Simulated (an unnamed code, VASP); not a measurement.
**Cross-check of LiHg between VASP and the unnamed code**

Aim: how closely do two programs agree when they are given the same cell, functional and k mesh? The cell comes out of the VASP series on this material, whose earlier steps may have relaxed, scaled or displaced it; both programs get it as it stands.

Program: the unnamed code. Level of theory: plane waves, with VASP 6.6.1 beside it; relaxation of cell and atoms at PBEsol. Results are calculated unless marked as measured.

### 1. Starting point

The structure is cubic, space group Pm-3m (No. 221). Conventional cell: a = 3.263 Å, b = 3.263 Å, c = 3.263 Å, α = 90.00°, β = 90.00°, γ = 90.00°. Nearest to Hg lie 8 Li at 2.83 Å. Nearest to Li lie 8 Hg at 2.83 Å. Farther neighbours are not listed.

### 2. VASP: relaxation of cell and atoms, PBEsol

The relaxed volume is the usual yardstick between codes: its relative difference is about their pressure difference at one cell divided by the bulk modulus.

Lines of VASP's logs that name or quote its potential files are left out.

INCAR reads:

```
SYSTEM = LiHg
PREC = Accurate
ENCUT = 650
EDIFF = 1E-06
NELM = 100
ISMEAR = 1
SIGMA = 0.15
LREAL = .FALSE.
ALGO = Normal
GGA = PS
NBANDS = 13
LORBIT = 11
LWAVE = .FALSE.
LCHARG = .FALSE.
KPAR = 4
IBRION = 2
NSW = 50
ISIF = 3
EDIFFG = -0.006
```

POSCAR reads:

```
LiHg
1.0
    3.2631710448      0.0000000000      0.0000000000
    0.0000000000      3.2631710448      0.0000000000
    0.0000000000      0.0000000000      3.2631710448
Hg Li
1 1
Direct
    0.5000000000      0.5000000000      0.5000000000
    0.0000000000      0.0000000000      0.0000000000
```

KPOINTS reads:

```
Automatic mesh
0
Gamma
14 14 14
0 0 0
```

Potentials, in the order of the species: Hg and Li_sv (PBE family, release 64).

Started as:

```console
$ mpirun -np 4 vasp_std
```

Numbers of over 12 decimals in the logs are rounded to 6 here.

What it wrote:

```text
[banner, memory and clock lines left out]
running    4 mpi-ranks, on    1 nodes
 distrk:  each k-point on    1 cores,    4 groups
 distr:  one band on    1 cores,    1 groups

 POSCAR found type information on POSCAR HgLi
 POSCAR found :  2 types and       2 ions
|                                                                             |
|               ----> ADVICE to this user running VASP <----                  |
|                                                                             |
|     You enforced a specific xc type in the INCAR file but a different       |
|     [... a line on the potential file left out ...]
|     I HOPE YOU KNOW WHAT YOU ARE DOING!                                     |
|                                                                             |

 LDA part: xc-table for (Slater+PW92), standard interpolation
 POSCAR, INCAR and KPOINTS ok, starting setup
 FFT: planning ... GRIDC
 FFT: planning ... GRID_SOFT
 FFT: planning ... GRID
 WAVECAR not read
 entering main loop
       N       E                     dE             d eps       ncg     rms          rms(c)
DAV:   1     0.967793960766E+02    0.96779E+02   -0.75296E+03  3120   0.128E+03
DAV:   2    -0.109423031837E+01   -0.97874E+02   -0.88883E+02  3430   0.276E+02
DAV:   3    -0.366632346966E+01   -0.25721E+01   -0.25549E+01  4068   0.461E+01
DAV:   4    -0.373005563167E+01   -0.63732E-01   -0.63710E-01  3994   0.625E+00
DAV:   5    -0.373104623282E+01   -0.99060E-03   -0.99057E-03  3949   0.701E-01    0.338E+00
DAV:   6    -0.340782796801E+01    0.32322E+00   -0.75589E-01  3650   0.102E+01    0.237E+00
DAV:   7    -0.338896914594E+01    0.18859E-01   -0.41306E-02  3760   0.166E+00    0.139E+00
DAV:   8    -0.338313311830E+01    0.58360E-02   -0.42296E-03  3600   0.772E-01    0.582E-02
DAV:   9    -0.338311315902E+01    0.19959E-04   -0.14954E-04  3816   0.123E-01    0.222E-02
DAV:  10    -0.338311439222E+01   -0.12332E-05   -0.18623E-05  3463   0.504E-02    0.860E-03
DAV:  11    -0.338311438173E+01    0.10483E-07   -0.77703E-07  2618   0.812E-03
   1 F= -.33831144E+01 E0= -.33829498E+01  d E =-.338311E+01
 curvature:   0.00 expect dE= 0.000E+00 dE for cont linesearch  0.000E+00
 trial: gam= 0.00000 g(F)=  0.000E+00 g(S)=  0.668E-05 ort = 0.000E+00 (trialstep = 0.100E+01)
 search vector abs. value=  0.668E-05
 reached required accuracy - stopping structural energy minimisation
```

OUTCAR, selected parts (step 2):

```text
ion  position               nearest neighbor table
   1  0.500  0.500  0.500-   2 2.83   2 2.83   2 2.83   2 2.83   2 2.83   2 2.83   2 2.83   2 2.83

  LATTYP: Found a simple cubic cell.
 ALAT       =     3.2631710448

 Subroutine GETGRP returns: Found 48 space group operations
 (whereof 48 operations were pure point group operations)

The static configuration has the point symmetry O_h .

 Found    120 irreducible k-points:

   k-points           NKPTS =    120   k-points in BZ     NKDIM =    120   number of bands    NBANDS=     13

   dimension x,y,z NGX =    28 NGY =   28 NGZ =   28
   dimension x,y,z NGXF=    56 NGYF=   56 NGZF=   56

   ENCUT  =  650.0 eV  47.77 Ry    6.91 a.u.   6.78  6.78  6.78*2*pi/ulx,y,z

   NELECT =      15.0000    total number of electrons

 k-points in reciprocal lattice and weights: Automatic mesh
   0.00000000  0.00000000  0.00000000       0.000
   0.07142857  0.00000000  0.00000000       0.002
   0.14285714  0.00000000  0.00000000       0.002
   0.21428571  0.00000000  0.00000000       0.002
   0.28571429  0.00000000  0.00000000       0.002
   0.35714286  0.00000000  0.00000000       0.002
   0.42857143  0.00000000  0.00000000       0.002
   0.50000000  0.00000000  0.00000000       0.001
   0.07142857  0.07142857  0.00000000       0.004
[...]
0.50000000  0.50000000  0.42857143       0.002
   0.50000000  0.50000000  0.50000000       0.000

 average (electrostatic) potential at core
       1 -40.6645       2 -61.9394

 E-fermi :   2.9517

 k-point     1 :       0.0000    0.0000    0.0000
  band No.  band energies     occupation
    ...
      3      -5.0173      2.00000
      4      -5.0173      2.00000
      5      -3.7627      2.00000
      6      -3.7627      2.00000
      7      -3.7627      2.00000
      8       8.2342      0.00000
      9       8.2342      0.00000
     10       8.2342      0.00000
     11      13.3788      0.00000
     12      13.3788      0.00000
    ...

 k-point     2 :       0.0714    0.0000    0.0000
  band No.  band energies     occupation
    ...
      3      -5.0109      2.00000
      4      -4.9761      2.00000
      5      -3.7871      2.00000
      6      -3.7871      2.00000
      7      -3.7606      2.00000
      8       7.6785      0.00000
      9       8.3443      0.00000
     10       8.3443      0.00000
     11      13.3728      0.00000
     12      13.7990      0.00000
    ...

 k-point     3 :       0.1429    0.0000    0.0000
  band No.  band energies     occupation
    ...
      3      -4.9929      2.00000
      4      -4.7908      2.00000
      5      -3.8543      2.00000
      6      -3.8543      2.00000
      7      -3.7547      2.00000
      8       6.4534      0.00000
      9       8.6684      0.00000
     10       8.6684      0.00000
     11      13.3552      0.00000
     12      14.0918      0.00000
    ...

  Total       -0.0096092     -0.0096092     -0.0096092     -0.0000000      0.0000000     -0.0000000
  in kB       -0.4430774     -0.4430774     -0.4430774     -0.0000000      0.0000000     -0.0000000
  external PRESSURE =      -0.4430774 kB  Pullay stress =       0.0000000 kB

  energy-cutoff  :      650.00
  volume of cell :       34.75
      direct lattice vectors                 reciprocal lattice vectors
     3.263171045  0.000000000  0.000000000     0.306450378  0.000000000  0.000000000
     0.000000000  3.263171045  0.000000000     0.000000000  0.306450378  0.000000000
     0.000000000  0.000000000  3.263171045     0.000000000  0.000000000  0.306450378

 POSITION                                       TOTAL-FORCE (eV/Angst)
 -----------------------------------------------------------------------------------
      1.63159      1.63159      1.63159         0.000000      0.000000      0.000000
      0.00000      0.00000      0.00000         0.000000      0.000000      0.000000
 -----------------------------------------------------------------------------------
    total drift:                                0.000000      0.000000      0.000000

  FREE ENERGIE OF THE ION-ELECTRON SYSTEM (eV)
  ---------------------------------------------------
  free  energy   TOTEN  =        -3.3831143817 eV

  energy  without entropy=       -3.3826206122  energy(sigma->0) =       -3.38294979

 reached required accuracy - stopping structural energy minimisation

 total charge
# of ion       s       p       d       tot
------------------------------------------
    1        0.893   0.366   9.261  10.520
    2        2.026   0.063   0.000   2.089
--------------------------------------------------
tot          2.919   0.429   9.261  12.609

[... 3 further parts left out ...]
```

### 3. The unnamed code: relaxation of cell and atoms, PBEsol

The unnamed code runs on its default PAW (the set named soft_2) files.

The same cell, functional, mesh and smearing now go to the unnamed code, which takes its cutoff from its data sets.

input.yaml reads:

```yaml
crystal:
  lattice:
    - [3.2631710448, 0.0, 0.0]
    - [0.0, 3.2631710448, 0.0]
    - [0.0, 0.0, 3.2631710448]
  atoms:
    - { symbol: Hg, position: [0.5, 0.5, 0.5] }
    - { symbol: Li, position: [0.0, 0.0, 0.0] }
hamiltonian:
  xc: pbesol
  pseudopotentials: { kind: paw }
kpoints:
  mp_grid: { grid: [14, 14, 14] }
scf:
  occupations: { method: methfessel_paxton, width: 0.15 }
relax:
  f_tol: 0.01
  max_steps: 60
  cell: { stress_tol: 0.05 }
output:
  forces: true
  stress: true
```

Started as:

```console
$ dft run input.yaml --threads 4 --pin off --max-ram 9216MiB --backend cpu --events-out ev --progress --plain --runs-dir out
```

What it wrote:

```text
Engine: dft, aarch64-unknown-linux-gnu
Pseudopotentials: kind: paw
Pseudopotential: Hg, paw, valence charge 20, recommended cutoff 420 eV (normal), Hg.paw
Pseudopotential: Li, paw, valence charge 3, recommended cutoff 420 eV (normal), Li.paw
Functional definition: PBEsol
  exchange = pbesol_x
  correlation = pbesol_c
Crystal: 2 atoms, lattice volume = 34.747 Å³
Basis set: ecut = 420 eV, 691 PW (Γ), exchange–correlation on 48×48×48 points (8 copies of the dense FFT grid, shifted against one another)
Bands: 16, of which v1, the nominal top of the filled ones, is band 12 counted from 1 (11 counted from 0)
Symmetry: 48 space group operations
Space group: Pm-3m (ITA 221), of the structure as read, at distance tolerance 3.3e-5 Å
k-points: 120 of 2744
Non-local potential: Hg, projectors of the file, l = 0: 3, l = 1: 2, l = 2: 2, l = 3: 1
Non-local potential: Li, projectors of the file, l = 0: 3, l = 1: 2, l = 2: 1
PAW form: soft (Blöchl's): semilocal exchange-correlation on the pseudo side does not see the compensation charge
PAW frozen core: Hg, regenerated for the run's functional, and the local potential with it (the file was generated under x = pbe(κ = 0.804, μ = 0.219515), c = pbe(β = 0.066725))
PAW one-centre angular grid: Hg, 590 points (default); XC on 64 Gauss nodes
PAW one-centre angular grid: Li, 110 points (default); XC on 64 Gauss nodes
Initial density: superposition of atomic densities (neutral atoms: chi_scale 0, normalization atom), corrected by the library's trained network
Initial wavefunctions: pseudopotential atomic-orbital guess
Functional: x = pbesol(κ = 0.804, μ = 0.123457), c = pbesol(β = 0.046)
SCF iter   1: F=—  HF=-13871.855077 eV  |F-HF|=—  |Δ(HF+E_count)|=         —  Δρ=3.11e-3  dr2=3.14e-3  ethr=1.77e-3  ⟨swp⟩=5.0  Hψ=8662  notcnv=0
preconditioner: auto → none  [metal: Δε(μ)=0.020 eV  Ē_g=12.984 eV  σ=0.150 eV  W_gap=0.11  n_scr=6 (ndim 8)  ℏωp=22.7 eV  f_vac=0.000  D(μ)=0.79/eV (n_scr^D=6)  sad-step TF]
SCF iter   2: F=—  HF=-13871.854053 eV  |F-HF|=—  |Δ(HF+E_count)|=   1.02e-3  S|Δr|=    0.00e0  Δρ=1.33e-3  dr2=5.30e-4  ethr=1.37e-5  ⟨swp⟩=2.1  Hψ=3759  notcnv=0
SCF iter   3: F=—  HF=-13871.853730 eV  |F-HF|=—  |Δ(HF+E_count)|=   3.23e-4  S|Δr|=    0.00e0  Δρ=2.03e-4  dr2=1.17e-5  ethr=2.30e-6  ⟨swp⟩=2.0  Hψ=2607  notcnv=0
SCF iter   4: F=—  HF=-13871.853726 eV  |F-HF|=—  |Δ(HF+E_count)|=   3.89e-6  S|Δr|=    0.00e0  Δρ=1.14e-4  dr2=4.68e-6  ethr=5.07e-8  ⟨swp⟩=2.0  Hψ=2608  notcnv=0
SCF iter   5: F=-13871.853725 eV  HF=-13871.853725 eV  |F-HF|=1.96e-8  |Δ(HF+E_count)|=   1.30e-6  S|Δr|=    0.00e0  Δρ=1.36e-5  dr2=5.61e-8  ethr=4.35e-10  ⟨swp⟩=3.3  Hψ=7773  notcnv=0
SCF 1 converged in 5 iterations: F = -13871.853725 eV  dr2 = 5.61e-8
  greatest PAW one-centre occupation: 1.000 electrons in one spin orbital (limit 2), on the Hg atom at site 0 (counted from 0), in its partial waves of l = 0
relax step   1: F+E_penalty+E_count = -13871.85372480 eV  Δ(F+E_penalty+E_count) = +0.000e0 eV  max|allowed force component| = 4.715e-28 eV/Å  Δτ_max = 0.0000 Å  P = -0.112 GPa  Ω = 34.747 Å³  (5 SCF iters, dr2 threshold 1.00e-7 eV, accepted)
[...]
relax step   2: F+E_penalty+E_count = -13871.85378328 eV  Δ(F+E_penalty+E_count) = -5.848e-5 eV  max|allowed force component| = 1.150e-29 eV/Å  Δτ_max = 0.0000 Å  P = +0.031 GPa  Ω = 34.615 Å³  energy of the carried Pulay correction = +2.528e-5 eV  (4 SCF iters, dr2 threshold 3.11e-8 eV, accepted)
[...]
relax step   3: F+E_penalty+E_count = -13871.85376031 eV  Δ(F+E_penalty+E_count) = +2.297e-5 eV  max|allowed force component| = 3.160e-30 eV/Å  Δτ_max = 0.0000 Å  P = +0.032 GPa  Ω = 34.615 Å³  stress off target by 3.15e-2 GPa  SCF on the basis re-selected at this cell (its energy is not comparable with the rows above)  (4 SCF iters)
basis re-selected at this cell: Δ(F+E_penalty+E_count) = +2.297e-5 eV, ΔP = +0.000 GPa vs the last step (what re-selecting the basis moved, of the pressure what is left beyond the Pulay correction that the steps carried, after the strain that the cell walked since its last selection, with what the two solves' SCF thresholds leave and, on support functions, any second-order correction that the steps lacked; it is no m [...]
SCF converged after 4 iterations
Stability not checked: this state was not tested for a lower state beside it, because cold or Methfessel-Paxton smearing, or corrected tetrahedra, fill the levels in a way that the test cannot read (fill_not_monotonic; see scf.lower_state_search)
Free energy (F): -13871.853760 eV
Harris-Foulkes:  -13871.853760 eV  (|F-HF|=3.64e-12)
Internal energy: -13871.853232 eV  (E = F + TS)
E sigma→0 (E₀):  -13871.853628 eV
Entropy (-TS):   -0.000529 eV (-0.264 meV/atom)
Fermi energy:    11.452085 eV
--- Per-component energies (eV) ---
  E_band       = -523.953094
  E_kinetic    = 626.794926
  E_local      = -2967.326276  (includes V_loc(G=0)·N_el)
  E_nonlocal   = 41.346814
  E_hartree    = 1253.429569
  E_xc         = -230.658610
  E_vxc        = -276.926570  (∫ρ·V_xc dr)
  E_paw        = -9819.514274  (= ΣΔE_a)
  E_vpaw       = -454.702118  (= ΣTr[D̂ρ^β])
  E_aug_tail   = 0.000881  (compensation charges beyond the density's cutoff)
  E_ewald      = -2776.254912
  E_core_change = 0.328651  (= ΣΔE_core)
  E_smearing   = -0.000529  (= −TS)
  E_closure    = -0.000000  (closes the sum)
  Σ components = -13871.853760   (vs F -13871.853760, Δ=0.00e0)
--- Forces (eV/Å), atoms counted from 1 ---
  atom   1  Hg     0.00000000    -0.00000000    -0.00000000
  atom   2  Li    -0.00000000    -0.00000000     0.00000000
  max |Σ_I F_I| component: 6.30e-30 eV/Å
--- Stress (GPa, compression-positive) ---
        0.031539       0.000000       0.000000
        0.000000       0.031539       0.000000
        0.000000       0.000000       0.031539
  P = ⅓ Tr σ = 0.0315 GPa (0.315 kbar)
--- Relaxed structure (2 steps of the walk, 2 accepted, 1 SCFs on fresh bases) ---
  F+E_penalty+E_count = -13871.85376031 eV   max|allowed force component| = 3.160e-30 eV/Å   (the final SCF, on the basis selected at the relaxed cell)
  cell:  # Å, volume = 34.6154 Å³
    - [3.259039, 0, 0]
    - [0, 3.259039, 0.0]
    - [0, 0.0, 3.259039]
  atoms:
    - { symbol: Hg, position: [0.5, 0.5, 0.5] }
    - { symbol: Li, position: [0, 0, 0] }
```

Wall time 1.8 s (4 threads of Arm Neoverse V2, shared host); peak memory 0.34 GiB.

### 4. Differences

Known differences besides the PAW data sets themselves: both relaxations stop at a tolerance, which leaves soft axes loose, and VASP keeps its plane-wave basis; the data sets hold 23 valence electrons in the unnamed code (default PAW (the set named soft_2) files) and 15 in VASP; the cutoff is 420 eV in the unnamed code and 650 eV in VASP; the unnamed code makes its cores anew for this functional, VASP keeps those of its PBE data sets; VASP leaves aspherical gradient terms in its spheres out (LASPH is not set), the unnamed code keeps them; the unnamed code adds a Pulay correction to the stress that steers its cell, VASP none. Total energies have different zeros and are not compared.

The two programs side by side:

| quantity | unnamed code | VASP | difference |
| --- | --- | --- | --- |
| volume (Å³) | 34.62 | 34.75 | -0.38 % |
| edge a after relaxation, in the typed setting (Å) | 3.259 | 3.263 | -0.13 % |

The walks stopped with 0.03 GPa left in the unnamed code and -0.04 GPa in VASP; each walk ends within a tolerance, so the volume difference is uncertain by about these residues over the bulk modulus, most in soft cells.

### 5. Outcome

```yaml
difference_in_volume_relaxation_of_cell_and_atoms_pbesol: -0.38 %
```

**Reading.** The difference in volume is -0.38 % (relaxation of cell and atoms, PBEsol), within the 1.2 % picked in this series as the mark of a large difference, as far as the stopping tolerances let one tell. Differences of this kind measure data sets and numerical settings, not the functional's error against experiment.

[Lines on the potential files, build, host, timing and source positions are cut from VASP's logs without a mark.]

[Logs are printed without paths, hosts, clocks, repeated set-up lines and the standing remarks that a program may print on its own settings, such as how far it seeks lower states.]

[Hosts, paths, dates, database ids (printed as entryN), source tags and the programs' standing remarks are cut or masked in the printed files.]
